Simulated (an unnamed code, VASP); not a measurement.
# Ca2Ge in two plane-wave programs, part 2 of 3

Wanted: the spread between two codes on one cell, functional and k mesh.  The cell comes out of the VASP series on this material, whose earlier steps may have relaxed, scaled or displaced it; both programs get it as it stands.

VASP 6.6.1 and the unnamed code.

So far: The starting structure; the unnamed code: zone-centre phonons, LDA.

In doubt: the program warns that the response may not be converged on this k-mesh, which bears on dielectric and field responses.

## Step 3: VASP: zone-centre phonons, LDA

Level of this step: LDA; plane waves and PAW (Ca_sv, Ge_d) (VASP).

The same cell, functional (in two slightly different forms) and mesh now go to VASP, with its own data sets and cutoff.

Lines of VASP's logs that name or quote its potential files are left out.

INCAR reads:

```
SYSTEM = Ca2Ge
PREC = Accurate
ENCUT = 410
EDIFF = 1E-08
NELM = 100
ISMEAR = 0
SIGMA = 0.02
LREAL = .FALSE.
ALGO = Normal
GGA = CA
NBANDS = 23
LORBIT = 11
LWAVE = .FALSE.
LCHARG = .FALSE.
KPAR = 4
IBRION = 8
LEPSILON = .TRUE.
```

POSCAR reads:

```
Ca2Ge
1.0
    0.0000000000      3.5937050000      3.5937050000
    3.5937050000      0.0000000000      3.5937050000
    3.5937050000      3.5937050000      0.0000000000
Ca Ge
2 1
Direct
    0.7500000000      0.7500000000      0.7500000000
    0.2500000000      0.2500000000      0.2500000000
    0.0000000000      0.0000000000      0.0000000000
```

KPOINTS reads:

```
Automatic mesh
0
Gamma
10 10 10
0 0 0
```

Potentials, in the order of the species: Ca_sv and Ge_d (LDA family, release 64).

Command:

```
$ mpirun -np 4 vasp_std
```

The program printed:

```text
[banner, memory and clock lines left out]
running    4 mpi-ranks, on    1 nodes
 distrk:  each k-point on    1 cores,    4 groups
 distr:  one band on    1 cores,    1 groups

 POSCAR found type information on POSCAR CaGe
 POSCAR found :  2 types and       3 ions
 LDA part: xc-table for (Slater(with rela. corr.)+CA(PZ))
 , standard interpolation
 POSCAR, INCAR and KPOINTS ok, starting setup
 FFT: planning ... GRIDC
 FFT: planning ... GRID_SOFT
 FFT: planning ... GRID
 WAVECAR not read
 entering main loop
       N       E                     dE             d eps       ncg     rms          rms(c)
DAV:   1     0.294026261661E+03    0.29403E+03   -0.15600E+04  2387   0.203E+03
DAV:   2     0.213133732855E+02   -0.27271E+03   -0.26704E+03  2218   0.571E+02
DAV:   3    -0.796814354463E+01   -0.29282E+02   -0.29129E+02  2688   0.138E+02
DAV:   4    -0.121684986104E+02   -0.42004E+01   -0.41876E+01  4281   0.374E+01
DAV:   5    -0.122415321185E+02   -0.73034E-01   -0.73020E-01  2702   0.507E+00    0.563E+00
DAV:   6    -0.116434433535E+02    0.59809E+00   -0.12458E+00  3024   0.494E+00    0.297E+00
DAV:   7    -0.115338151412E+02    0.10963E+00   -0.42280E-01  3054   0.351E+00    0.786E-01
DAV:   8    -0.115293342768E+02    0.44809E-02   -0.59771E-02  2946   0.289E+00    0.147E-01
DAV:   9    -0.115289428903E+02    0.39139E-03   -0.10876E-02  2910   0.108E+00    0.118E-01
DAV:  10    -0.115288506158E+02    0.92274E-04   -0.24428E-03  3135   0.283E-01    0.300E-02
DAV:  11    -0.115288288169E+02    0.21799E-04   -0.14992E-04  3121   0.633E-02    0.146E-02
DAV:  12    -0.115288189005E+02    0.99163E-05   -0.49464E-05  3343   0.309E-02    0.284E-03
DAV:  13    -0.115288190913E+02   -0.19071E-06   -0.43503E-06  3323   0.168E-02    0.140E-03
DAV:  14    -0.115288190569E+02    0.34393E-07   -0.54662E-07  3305   0.473E-03    0.145E-03
DAV:  15    -0.115288190619E+02   -0.49949E-08   -0.54526E-08  3073   0.161E-03
   1 F= -.11528819E+02 E0= -.11528819E+02  d E =-.527004E-22
 Linear response reoptimize wavefunctions to high precision
DAV:   1    -0.115288190599E+02    0.19099E-08   -0.49987E-09  2390   0.574E-04
DAV:   2    -0.115288190600E+02   -0.94587E-10   -0.28274E-10  2040   0.128E-04
 Linear response G [H, r] |phi>, progress :
  Direction:   1
       N       E                     dE             d eps       ncg     rms
RMM:   1    -0.724329164940E+02   -0.72433E+02    0.36492E+03  2810   0.766E+02
RMM:   2    -0.926572907639E+02   -0.20224E+02   -0.10371E+02  4002   0.458E+01
RMM:   3    -0.956947107490E+02   -0.30374E+01   -0.37690E+01  4809   0.144E+01
RMM:   4    -0.960803311222E+02   -0.38562E+00   -0.61773E+00  5607   0.576E+00
RMM:   5    -0.961571987443E+02   -0.76868E-01   -0.17742E+00  5718   0.283E+00
RMM:   6    -0.962130232655E+02   -0.55825E-01   -0.63997E-01  5932   0.169E+00
RMM:   7    -0.962398906183E+02   -0.26867E-01   -0.32049E-01  5991   0.111E+00
RMM:   8    -0.962542821470E+02   -0.14392E-01   -0.15689E-01  5927   0.772E-01
RMM:   9    -0.962607594105E+02   -0.64773E-02   -0.95143E-02  5893   0.574E-01
RMM:  10    -0.962641322394E+02   -0.33728E-02   -0.14684E-02  5891   0.455E-01
RMM:  11    -0.962664046492E+02   -0.22724E-02   -0.12892E-02  5850   0.365E-01
RMM:  12    -0.962678813886E+02   -0.14767E-02   -0.32051E-03  5791   0.301E-01
RMM:  13    -0.962689292761E+02   -0.10479E-02   -0.18590E-03  5783   0.250E-01
RMM:  14    -0.962696463953E+02   -0.71712E-03    0.33911E-03  5721   0.209E-01
[...]
RMM:  26    -0.962714907213E+02   -0.36030E-04    0.72255E-04  5670   0.405E-02
RMM:  27    -0.962715136554E+02   -0.22934E-04    0.29918E-04  5669   0.365E-02
RMM:  28    -0.962715401741E+02   -0.26519E-04    0.34648E-04  5680   0.330E-02
RMM:  29    -0.962715546090E+02   -0.14435E-04    0.63195E-05  5691   0.300E-02
RMM:  30    -0.962715735284E+02   -0.18919E-04    0.19574E-04  5681   0.274E-02
RMM:  31    -0.962715794856E+02   -0.59572E-05   -0.40459E-05  5697   0.251E-02
RMM:  32    -0.962715943910E+02   -0.14905E-04    0.15634E-04  5697   0.231E-02
RMM:  33    -0.962715970670E+02   -0.26759E-05   -0.98302E-05  5702   0.214E-02
[...]
RMM:  33    -0.256784280039E+01   -0.71473E-07    0.34891E-06  3196   0.813E-04
RMM:  34    -0.256784276538E+01    0.35015E-07    0.84768E-06  3188   0.794E-04
RMM:  35    -0.256784280884E+01   -0.43458E-07   -0.83543E-06  3179   0.763E-04
RMM:  36    -0.256784284429E+01   -0.35450E-07   -0.28182E-06  3160   0.751E-04
 change of polarisation eV/A/(eV/A) component  3 :     0.262     0.507     5.136
 dielectric tensor                  component  3 :     0.510     0.989    11.012
 Linear response to external field, progress :
  Direction:   1
       N       E                     dE             d eps       ncg     rms          rms(c)
RMM:   1    -0.362588642661E+00   -0.36259E+00    0.12053E+01  5600   0.226E+01
RMM:   2    -0.355820706262E+01   -0.31956E+01   -0.99677E-01 10350   0.252E+00    0.239E+00
RMM:   3    -0.319513064275E+01    0.36308E+00   -0.47570E-01  8889   0.339E+00    0.122E+00
RMM:   4    -0.326112393909E+01   -0.65993E-01   -0.40615E-01  9617   0.292E+00    0.344E-01
RMM:   5    -0.332584956854E+01   -0.64726E-01   -0.53265E-02 10984   0.111E+00    0.726E-02
RMM:   6    -0.333857790274E+01   -0.12728E-01   -0.26121E-02 11321   0.419E-01    0.561E-02
[...]
RMM:  15    -0.334602413747E+01   -0.93377E-04   -0.76630E-04 10739   0.302E-02    0.290E-02
RMM:  16    -0.334607879104E+01   -0.54654E-04   -0.46306E-04 10583   0.225E-02    0.244E-02
RMM:  17    -0.334645021736E+01   -0.37143E-03   -0.32551E-04 10257   0.364E-02    0.972E-03
RMM:  18    -0.334645549925E+01   -0.52819E-05   -0.25370E-04 10743   0.160E-02    0.889E-03
RMM:  19    -0.334645180313E+01    0.36961E-05   -0.29186E-04 10853   0.108E-02    0.898E-03
RMM:  20    -0.334648264753E+01   -0.30844E-04   -0.18537E-04 10699   0.899E-03    0.879E-03
 change of polarisation eV/A/(eV/A) component  2 :     2.180     6.116     0.418
 dielectric tensor                  component  2 :     4.249    12.923     0.814
 Linear response to external field, progress :
  Direction:   3
       N       E                     dE             d eps       ncg     rms          rms(c)
RMM:   1    -0.362484831443E+00   -0.36248E+00    0.12054E+01  5608   0.226E+01
RMM:   2    -0.355751103768E+01   -0.31950E+01   -0.99066E-01 10374   0.253E+00    0.239E+00
RMM:   3    -0.319529222167E+01    0.36222E+00   -0.47718E-01  8895   0.339E+00    0.122E+00
RMM:   4    -0.326125292055E+01   -0.65961E-01   -0.40701E-01  9627   0.292E+00    0.344E-01
RMM:   5    -0.332592155626E+01   -0.64669E-01   -0.54245E-02 11009   0.111E+00    0.723E-02
RMM:   6    -0.333874625461E+01   -0.12825E-01   -0.26732E-02 11369   0.421E-01    0.560E-02
RMM:   7    -0.334288660197E+01   -0.41403E-02   -0.86624E-04 11164   0.261E-01    0.358E-02
RMM:   8    -0.334554769472E+01   -0.26611E-02   -0.48799E-03 11439   0.194E-01    0.969E-03
RMM:   9    -0.334545295153E+01    0.94743E-04   -0.36536E-04 12216   0.101E-01    0.590E-03
RMM:  10    -0.334580020156E+01   -0.34725E-03   -0.13223E-03 12829   0.649E-02    0.813E-03
RMM:  11    -0.334581667433E+01   -0.16473E-04   -0.17285E-03 12551   0.436E-02    0.917E-03
RMM:  12    -0.334606062152E+01   -0.24395E-03   -0.12807E-03 10892   0.366E-02    0.808E-03
RMM:  13    -0.334609225560E+01   -0.31634E-04   -0.13209E-03  9756   0.352E-02    0.118E-02
RMM:  14    -0.334591539183E+01    0.17686E-03   -0.10383E-03  9952   0.740E-02    0.263E-02
RMM:  15    -0.334602334973E+01   -0.10796E-03   -0.10678E-03 10908   0.290E-02    0.303E-02
RMM:  16    -0.334608692426E+01   -0.63575E-04   -0.55922E-04 10464   0.228E-02    0.253E-02
RMM:  17    -0.334642267804E+01   -0.33575E-03   -0.51251E-04 10281   0.379E-02    0.100E-02
RMM:  18    -0.334642874590E+01   -0.60679E-05   -0.37875E-04 10628   0.160E-02    0.960E-03
RMM:  19    -0.334642659252E+01    0.21534E-05   -0.37456E-04 10992   0.108E-02    0.955E-03
RMM:  20    -0.334647252505E+01   -0.45933E-04   -0.23576E-04 10101   0.958E-03    0.879E-03
 change of polarisation eV/A/(eV/A) component  3 :     0.555     2.006     6.116
 dielectric tensor                  component  3 :     1.082     3.910    12.923
 Linear response DOF=           2
 Linear response progress:
  Degree of freedom:   1/  2
       N       E                     dE             d eps       ncg     rms          rms(c)
RMM:   1    -0.452251274489E+00   -0.45225E+00    0.22725E+00  9088   0.106E+01
RMM:   2    -0.406547501688E+00    0.45704E-01   -0.14626E-01 15393   0.222E+00    0.162E-01
RMM:   3    -0.408043276563E+00   -0.14958E-02   -0.24003E-02 17655   0.640E-01    0.129E-01
RMM:   4    -0.408856168465E+00   -0.81289E-03   -0.53779E-03 19125   0.252E-01    0.844E-02
RMM:   5    -0.408559393857E+00    0.29677E-03   -0.64761E-04 18475   0.120E-01    0.141E-02
RMM:   6    -0.408596452988E+00   -0.37059E-04   -0.29501E-04 19679   0.532E-02    0.432E-03
RMM:   7    -0.408562473921E+00    0.33979E-04   -0.10652E-04 20122   0.265E-02    0.156E-03
RMM:   8    -0.408567795794E+00   -0.53219E-05   -0.62758E-05 20574   0.158E-02    0.653E-04
RMM:   9    -0.408568410696E+00   -0.61490E-06   -0.35525E-05 21021   0.102E-02    0.526E-04
RMM:  10    -0.408570776580E+00   -0.23659E-05   -0.23689E-05 19584   0.747E-03    0.981E-04
RMM:  11    -0.408564598939E+00    0.61776E-05   -0.15432E-05 18357   0.621E-03    0.546E-04
RMM:  12    -0.408567148263E+00   -0.25493E-05   -0.11317E-05 20465   0.455E-03    0.298E-04
RMM:  13    -0.408567442591E+00   -0.29433E-06   -0.86476E-06 21514   0.354E-03    0.363E-04
RMM:  14    -0.408567806650E+00   -0.36406E-06   -0.70923E-06 19894   0.289E-03    0.371E-04
RMM:  15    -0.408568016699E+00   -0.21005E-06   -0.59682E-06 20657   0.243E-03    0.398E-04
RMM:  16    -0.408568212968E+00   -0.19627E-06   -0.49861E-06 19013   0.211E-03    0.398E-04
 first order change of Fermi-energy  -0.11639E+00
 force on displaced ion       1 direction 1 :  -3.214   0.000   0.000
 Born effective charge ion    1 direction 1 :   1.818   0.000   0.000
 Linear response progress:
  Degree of freedom:   2/  2
       N       E                     dE             d eps       ncg     rms          rms(c)
RMM:   1    -0.195258211387E+00   -0.19526E+00    0.91065E+00  6713   0.410E+01
RMM:   2    -0.201134469065E+00   -0.58763E-02   -0.12869E-02  8406   0.607E-01    0.640E-02
RMM:   3    -0.201226669361E+00   -0.92200E-04   -0.10272E-03  9402   0.177E-01    0.378E-02
RMM:   4    -0.201542616341E+00   -0.31595E-03   -0.30627E-04  9268   0.897E-02    0.707E-03
RMM:   5    -0.201481431225E+00    0.61185E-04   -0.62156E-05 10281   0.316E-02    0.361E-03
RMM:   6    -0.201488919615E+00   -0.74884E-05   -0.18382E-05 11070   0.142E-02    0.118E-03
RMM:   7    -0.201482026377E+00    0.68932E-05   -0.48059E-06 11311   0.686E-03    0.267E-04
RMM:   8    -0.201484680281E+00   -0.26539E-05   -0.14736E-06 12259   0.348E-03    0.139E-04
RMM:   9    -0.201483991300E+00    0.68898E-06   -0.77766E-08 12438   0.181E-03    0.687E-05
RMM:  10    -0.201485041981E+00   -0.10507E-05   -0.44885E-07 12028   0.106E-03    0.475E-05
RMM:  11    -0.201484680544E+00    0.36144E-06    0.40733E-07 12541   0.638E-04    0.183E-05
RMM:  12    -0.201484656998E+00    0.23546E-07   -0.46431E-07 12331   0.406E-04    0.868E-06
RMM:  13    -0.201484603332E+00    0.53665E-07    0.25327E-07 12765   0.276E-04    0.559E-06
RMM:  14    -0.201484559500E+00    0.43833E-07   -0.18744E-07 11977   0.208E-04    0.884E-07
RMM:  15    -0.201484562229E+00   -0.27289E-08    0.72054E-08 12299   0.169E-04    0.204E-06
 first order change of Fermi-energy   0.56536E-03
 force on displaced ion       3 direction 1 :  -3.040   0.000   0.000
 Born effective charge ion    3 direction 1 :  -3.632   0.000   0.000
 Born effective charges drift removed
 Linear response finished
```

(Continued in part 3 of 3.)

[Lines on the potential files, build, host, timing and source positions are cut from VASP's logs without a mark.]

[Logs are printed without paths, hosts, clocks, repeated set-up lines and the standing remarks that a program may print on its own settings, such as how far it seeks lower states.]

[Hosts, paths, dates, database ids (printed as entryN), source tags and the programs' standing remarks are cut or masked in the printed files.]
